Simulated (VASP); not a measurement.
Sr3Mg8 (a cell with a defect), 11 atoms in the cell. The cell holds a defect, 11 atoms: a = 6.512 Å, b = 6.512 Å, c = 10.497 Å, α = 90.00°, β = 90.00°, γ = 120.00°. 

```yaml
Program: VASP 6.6.1
Task: single point
Functional: PBE
Potentials_or_basis: VASP PAW PBE potentials, release 64 (Sr_sv, Mg)
Cutoff: 520 eV
k_mesh: 3 × 3 × 2
Occupations: methfessel-paxton, width 0.15 eV
Spin: no spin polarisation
Dipole_correction: no
Further_INCAR_settings: ALGO = Fast; EDIFF = 1e-06; NBANDS = 34
```

Potentials or basis: VASP PAW PBE potentials, release 64 (Sr_sv, Mg).

The run is started by

```sh
$ cat potpaw_PBE.64/Sr_sv/POTCAR potpaw_PBE.64/Mg/POTCAR > POTCAR
$ mpirun -np 1 vasp_std > vasp.out
```

Hardware: 1 thread of Intel(R) Xeon(R) 6975P-C (Granite Rapids), on a shared host.

Problem. How long does it take, and how much memory?

Solution. Wall time 2.7 min on 1 thread of Intel(R) Xeon(R) 6975P-C (Granite Rapids), on a shared host, peak memory 0.48 GiB. Counts: scf iterations 18, k points 10.
